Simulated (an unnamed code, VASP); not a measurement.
**GaS in two plane-wave programs**

Aim: how closely do two programs agree when they are given the same cell, functional and k mesh? Of the first pair: The structure shown is the start of the unnamed-code relaxation below; VASP solves that cell, so the two are compared at the walk's first step.

Method: plane waves, with VASP 6.6.1 beside it; PBE, in the unnamed code.

**1. The structure**

The cell holds 4 atoms: 2 Ga and 2 S. Its edges and angles: a = 6.120 Å, b = 3.533 Å, c = 32.819 Å, α = 90.0°, β = 90.0°, γ = 30.0°. Vacuum lies along c. The height across the vacuum is the one that the program set for its solve, not the one typed.

**2. The unnamed code: relaxation, PBE**

The unnamed code runs on its default PAW (the set named soft_2) files.

The two programs are compared at the cell with which this relaxation starts, whose forces are those of its first step.

The input, input.yaml:

```yaml
crystal:
  lattice:
    - [6.11977209, 0.0, 0.0]
    - [3.05988605, 1.76662603, 0.0]
    - [0.0, 0.0, 20.7757]
  atoms:
    - { symbol: Ga, position: [0.66666667, 0.0, 0.44718543] }
    - { symbol: Ga, position: [0.66666667, 0.0, 0.55281457] }
    - { symbol: S, position: [0.0, 0.0, 0.39147689] }
    - { symbol: S, position: [0.0, 0.0, 0.60852311] }
  periodic: [true, true, false]
kpoints:
  mp_grid: { grid: [15, 15, 1] }
scf:
  occupations: { method: fermi_dirac, width: 0.05 }
hamiltonian:
  xc: pbe
  pseudopotentials: { kind: paw }
output:
  forces: true
  stress: true
relax:
  f_tol: 0.02
  max_steps: 50
  cell: {}
```

Started as:

```bash
$ dft run input.yaml --threads 4 --pin off --max-ram 8192MiB --backend cpu --events-out ev --progress --plain --runs-dir out
```

Numbers of over 12 decimals in the logs are rounded to 6 here.

Log:

```text
Warning: crystal.periodic: the lattice vector that does not repeat stood 0.000° off the slab's normal, 20.776 Å along it as the deck builds it. The run solves the slab on a vector along the normal, 32.819 Å long, with every atom where it was (on the deck's vector they left 16.27 Å outside them, and the widest stretch free of ions among them is 2.19 Å). A fractional position that the run reports is one of the run's ce [...]
crystal.periodic: the lattice vector that does not repeat stood 0.000° off the slab's normal, 20.776 Å along it as the deck builds it. The run solves the slab on a vector along the normal, 32.819 Å long, with every atom where it was (on the deck's vector they left 16.27 Å outside them, and the widest stretch free of ions among them is 2.19 Å). A fractional position that the run reports is one of the run's cell, which [...]
Engine: dft, aarch64-unknown-linux-gnu
Pseudopotentials: kind: paw
Pseudopotential: Ga, paw, valence charge 13, recommended cutoff 420 eV (normal), Ga.paw
Pseudopotential: S, paw, valence charge 6, recommended cutoff 420 eV (normal), S.paw
Functional definition: PBE
  parameter kappa = 0.804
  parameter beta = 0.066725
  exchange = pbe_x(kappa = kappa, mu = beta*pi^2/3)
  correlation = pbe_c(beta = beta)
Crystal: 4 atoms, lattice volume = 354.813 Å³
Basis set: ecut = 420 eV, 6859 PW (Γ), exchange–correlation on 90×48×450 points (8 copies of the dense FFT grid, shifted against one another)
Bands: 23, of which v1, the nominal top of the filled ones, is band 19 counted from 1 (18 counted from 0)
Symmetry: 12 space group operations
Space group: P-6m2 (ITA 187), of the structure as read, at distance tolerance 7.1e-5 Å
k-points: 27 of 225 (time reversal used)
Non-local potential: Ga, projectors of the file, l = 0: 2, l = 1: 2, l = 2: 3, l = 3: 1
Non-local potential: S, projectors of the file, l = 0: 2, l = 1: 2, l = 2: 2
PAW form: soft (Blöchl's): semilocal exchange-correlation on the pseudo side does not see the compensation charge
PAW one-centre angular grid: Ga, 590 points (default); XC on 64 Gauss nodes
PAW one-centre angular grid: S, 110 points (default); XC on 64 Gauss nodes
Initial density: superposition of atomic densities (neutral atoms: chi_scale 0, normalization atom), corrected by the library's trained network
Initial wavefunctions: pseudopotential atomic-orbital guess
Functional: x = pbe(κ = 0.804, μ = 0.219515), c = pbe(β = 0.066725)
SCF iter   1: F=—  HF=-9372.403775 eV  |F-HF|=—  |Δ(HF+E_count)|=         —  Δρ=1.03e-3  dr2=4.77e-3  ethr=1.77e-3  ⟨swp⟩=10.9  Hψ=4381  notcnv=0
preconditioner: auto → Resta (q_TF=auto, 1.880 Å⁻¹)  ε∞=1.7  [insulator: Δε(μ)=2.544 eV  Ē_g=14.265 eV  σ=0.050 eV  W_gap=1.00  n_scr=18 (ndim 8)  ℏωp=12.2 eV  f_vac=0.751  D(μ)=0.00/eV (n_scr^D=0)  ε∞_Penn≈1.7  vacuum switching on, ρ_ref=1.5e-2 e/Å³]
[...]
SCF iter   2: F=—  HF=-9372.788127 eV  |F-HF|=—  |Δ(HF+E_count)|=   3.94e-4  Δρ=8.77e-4  dr2=1.78e-3  ethr=1.94e-5  ⟨swp⟩=2.3  Hψ=989  notcnv=0
SCF iter   3: F=—  HF=-9372.788166 eV  |F-HF|=—  |Δ(HF+E_count)|=   3.85e-5  Δρ=4.59e-4  dr2=5.72e-4  ethr=4.68e-6  ⟨swp⟩=3.4  Hψ=1129  notcnv=0
SCF iter   4: F=—  HF=-9372.788189 eV  |F-HF|=—  |Δ(HF+E_count)|=   2.35e-5  Δρ=6.71e-5  dr2=1.57e-5  ethr=1.51e-6  ⟨swp⟩=3.0  Hψ=1184  notcnv=0
SCF iter   5: F=—  HF=-9372.788267 eV  |F-HF|=—  |Δ(HF+E_count)|=   7.80e-5  Δρ=3.21e-5  dr2=2.38e-6  ethr=4.13e-8  ⟨swp⟩=3.0  Hψ=1495  notcnv=0
SCF iter   6: F=-9372.788268 eV  HF=-9372.788268 eV  |F-HF|=1.42e-7  |Δ(HF+E_count)|=   3.52e-7  Δρ=7.89e-6  dr2=1.74e-7  ethr=1.05e-9  ⟨swp⟩=6.3  Hψ=3265  notcnv=0
SCF 3 converged in 6 iterations: F = -9372.788268 eV  dr2 = 1.74e-7
  greatest PAW one-centre occupation: 0.995 electrons in one spin orbital (limit 2), on the Ga atom at site 1 (counted from 0), in its partial waves of l = 2
relax step   3: F+E_penalty+E_count = -9372.78826794 eV  Δ(F+E_penalty+E_count) = -4.411e-2 eV  max|allowed force component| = 3.136e-1 eV/Å  Δτ_max = 0.0425 Å  P = +0.016 N/m  Ω = 373.327 Å³  energy of the carried Pulay correction = -8.726e-4 eV  fix = [c, alpha, beta]  reactions: c +0.000 N/m  (6 SCF iters, dr2 threshold 4.00e-7 eV, accepted)
[...]
relax step   4: F+E_penalty+E_count = -9372.79329377 eV  Δ(F+E_penalty+E_count) = -5.026e-3 eV  max|allowed force component| = 1.260e-1 eV/Å  Δτ_max = 0.0271 Å  P = +0.116 N/m  Ω = 374.352 Å³  energy of the carried Pulay correction = -9.196e-4 eV  fix = [c, alpha, beta]  reactions: c +0.000 N/m  (6 SCF iters, dr2 threshold 4.00e-7 eV, accepted)
[...]
relax step   5: F+E_penalty+E_count = -9372.79410164 eV  Δ(F+E_penalty+E_count) = -8.079e-4 eV  max|allowed force component| = 1.139e-3 eV/Å  Δτ_max = 0.0065 Å  P = -0.001 N/m  Ω = 374.286 Å³  energy of the carried Pulay correction = -9.166e-4 eV  fix = [c, alpha, beta]  reactions: c -0.000 N/m  (4 SCF iters, dr2 threshold 4.00e-7 eV, accepted)
[...]
relax step   6: F+E_penalty+E_count = -9372.79503136 eV  Δ(F+E_penalty+E_count) = -9.297e-4 eV  max|allowed force component| = 8.693e-4 eV/Å  Δτ_max = 0.0000 Å  P = +0.001 N/m  Ω = 374.286 Å³  fix = [c, alpha, beta]  reactions: c +0.000 N/m  stress off target by 5.43e-4 N/m on what of the cell is left free  SCF on the basis re-selected at this cell (its energy is not comparable with the rows above)  (8 SCF iters)
basis re-selected at this cell: Δ(F+E_penalty+E_count) = -9.297e-4 eV, ΔP = +0.001 N/m vs the last step (what re-selecting the basis moved, of the pressure what is left beyond the Pulay correction that the steps carried, after the strain that the cell walked since its last selection, with what the two solves' SCF thresholds leave and, on support functions, any second-order correction that the steps lacked; it is no measure of the basis error at this ecutwfc). The dense FFT grid was sized anew with the basis: this SCF ran on 45×25×225 points, the steps before it on 45×24×225, so part of this shift can come from that change (see relax.cell in the input reference). [rest of the remark cut]
SCF converged after 8 iterations
Free energy (F): -9372.795031 eV
Harris-Foulkes:  -9372.795031 eV  (|F-HF|=2.91e-10)
Internal energy: -9372.795031 eV  (E = F + TS)
E sigma→0 (E₀):  -9372.795031 eV
Fermi energy:    -4.977546 eV
--- Per-component energies (eV) ---
  E_band       = -608.718897
  E_kinetic    = 442.651933
  E_local      = -75668.954478  (includes V_loc(G=0)·N_el)
  E_nonlocal   = 907.638610
  E_hartree    = 37416.649581
  E_xc         = -330.952129
  E_vxc        = -288.879790  (∫ρ·V_xc dr)
  E_paw        = -5179.513769  (= ΣΔE_a)
  E_vpaw       = -834.473908  (= ΣTr[D̂ρ^β])
  E_aug_tail   = -0.000205  (compensation charges beyond the density's cutoff)
  E_ewald      = 33039.685427
  E_smearing   = -0.000000  (= −TS)
  E_closure    = -0.000000  (closes the sum)
  Σ components = -9372.795031   (vs F -9372.795031, Δ=0.00e0)
--- Forces (eV/Å), atoms counted from 1 ---
  atom   1  Ga     0.00000000     0.00000000    -0.00086933
  atom   2  Ga     0.00000000     0.00000000     0.00086933
  atom   3  S     -0.00000000     0.00000000     0.00024914
  atom   4  S     -0.00000000     0.00000000    -0.00024914
  max |Σ_I F_I| component: 3.70e-17 eV/Å
--- 2D stress c σ (N/m, compression-positive) ---
        0.000543      -0.000000       0.000000
       -0.000000       0.000543       0.000000
        0.000000       0.000000       0.000000
  P = ½ c Tr σ = 0.0005 N/m
--- Relaxed structure (5 steps of the walk, 5 accepted, 1 SCFs on fresh bases) ---
  F+E_penalty+E_count = -9372.79503136 eV   max|allowed force component| = 8.693e-4 eV/Å   (the final SCF, on the basis selected at the relaxed cell)
  cell:  # Å, volume = 374.2858 Å³
    - [6.285461, -8.89472430626819e-9, 0.0]
    - [3.142731, 1.814456, 0.0]
    - [0.0, 0.0, 32.818574305708]
  atoms:
    - { symbol: Ga, position: [0.666667, 0.0, 0.278874] }
    - { symbol: Ga, position: [0.666667, 0.0, 0.354173] }
    - { symbol: S, position: [0, 0, 0.245862] }
    - { symbol: S, position: [0, 0, 0.387185] }
```

It took 25 s on 4 threads of Arm Neoverse V2, shared host; peak memory 0.76 GiB.

**3. VASP: single point, PBE, start cell, pair 1**

The same cell, functional, mesh and smearing now go to VASP, with its own data sets.

Lines of VASP's logs that name or quote its potential files are left out.

The input, INCAR:

```
SYSTEM = GaS
PREC = Accurate
ENCUT = 400
EDIFF = 1E-06
NELM = 120
ISMEAR = -1
SIGMA = 0.05
LREAL = .FALSE.
ALGO = Normal
GGA = PE
NBANDS = 25
LORBIT = 11
LWAVE = .FALSE.
LCHARG = .FALSE.
ISIF = 2
LDIPOL = .TRUE.
IDIPOL = 3
DIPOL = 0.5 0.5 0.317
LVHAR = .TRUE.
LASPH = .TRUE.
GGA_COMPAT = .FALSE.
EFERMI = MIDGAP
NELMDL = -8
KPAR = 2
```

The input, POSCAR:

```
GaS
1.0
    6.1197720000      0.0000000000      0.0000000000
    3.0598860000      1.7666260000      0.0000000000
    0.0000000000      0.0000000000     32.8185740000
Ga S
2 2
Direct
    0.6666666667      1.0000000000      0.2830893871
    0.6666666667      1.0000000000      0.3499576185
    0.0000000000      1.0000000000      0.2478232600
    0.0000000000      1.0000000000      0.3852237455
```

The input, KPOINTS:

```
Automatic mesh
0
Gamma
15 15 1
0 0 0
```

Potentials, in the order of the species: Ga_d and S (PBE family, release 64).

Started as:

```bash
$ mpirun -np 2 vasp_std
```

Log:

```text
[banner, memory and clock lines left out]
running    2 mpi-ranks, on    1 nodes
 distrk:  each k-point on    1 cores,    2 groups
 distr:  one band on    1 cores,    1 groups

 POSCAR found type information on POSCAR GaS
 POSCAR found :  2 types and       4 ions
 LDA part: xc-table for (Slater+PW92), standard interpolation
 POSCAR, INCAR and KPOINTS ok, starting setup
 FFT: planning ... GRIDC
 FFT: planning ... GRID_SOFT
 FFT: planning ... GRID
 WAVECAR not read
 entering main loop
       N       E                     dE             d eps       ncg     rms          rms(c)
DAV:   1     0.240910699056E+03    0.24091E+03   -0.14978E+04  1558   0.112E+03
DAV:   2     0.147181494549E+02   -0.22619E+03   -0.22140E+03  1665   0.262E+02
DAV:   3    -0.154189292901E+02   -0.30137E+02   -0.29870E+02  1868   0.101E+02
DAV:   4    -0.167440976906E+02   -0.13252E+01   -0.13221E+01  2036   0.231E+01
DAV:   5    -0.167620859529E+02   -0.17988E-01   -0.17967E-01  1940   0.270E+00
DAV:   6    -0.167627231800E+02   -0.63723E-03   -0.63715E-03  2052   0.499E-01
DAV:   7    -0.167627375530E+02   -0.14373E-04   -0.14373E-04  1980   0.730E-02
DAV:   8    -0.167627380291E+02   -0.47608E-06   -0.47605E-06  1788   0.129E-02    0.919E+00
DAV:   9    -0.163117342079E+02    0.45100E+00   -0.10266E+00  2049   0.175E+01    0.628E+00
DAV:  10    -0.162765924186E+02    0.35142E-01   -0.66223E-01  1588   0.478E+00    0.881E-01
DAV:  11    -0.162679634975E+02    0.86289E-02   -0.90697E-02  1599   0.307E+00    0.103E+00
DAV:  12    -0.162679257978E+02    0.37700E-04   -0.89088E-03  1826   0.800E-01    0.170E-01
DAV:  13    -0.162675418704E+02    0.38393E-03   -0.12741E-03  1791   0.302E-01    0.209E-01
DAV:  14    -0.162673585344E+02    0.18334E-03   -0.85849E-04  1720   0.163E-01    0.235E-02
[...]
DAV:  19    -0.162678000831E+02   -0.81441E-04   -0.88223E-06  1616   0.311E-02    0.607E-03
DAV:  20    -0.162678290630E+02   -0.28980E-04   -0.63663E-07  1283   0.523E-03    0.173E-03
DAV:  21    -0.162678550483E+02   -0.25985E-04   -0.75878E-07  1195   0.720E-03    0.159E-03
DAV:  22    -0.162678600929E+02   -0.50447E-05   -0.12116E-07  1244   0.322E-03    0.152E-03
DAV:  23    -0.162678641811E+02   -0.40882E-05   -0.14558E-07  1146   0.167E-03    0.339E-04
DAV:  24    -0.162678654772E+02   -0.12960E-05   -0.28869E-08  1148   0.167E-03    0.814E-05
DAV:  25    -0.162678665843E+02   -0.11071E-05   -0.21568E-08  1030   0.706E-04    0.582E-05
DAV:  26    -0.162678671599E+02   -0.57564E-06   -0.10129E-08  1050   0.462E-04
   1 F= -.16267867E+02 E0= -.16267867E+02  d E =-.427890E-11
```

[end of part 1 of 2]

[Lines on the potential files, build, host, timing and source positions are cut from VASP's logs without a mark.]

[Logs are printed without paths, hosts, clocks, repeated set-up lines and the standing remarks that a program may print on its own settings, such as how far it seeks lower states.]

[Hosts, paths, dates, database ids (printed as entryN), source tags and the programs' standing remarks are cut or masked in the printed files.]

[VASP runs that did not converge can be left out without a line of their own.]
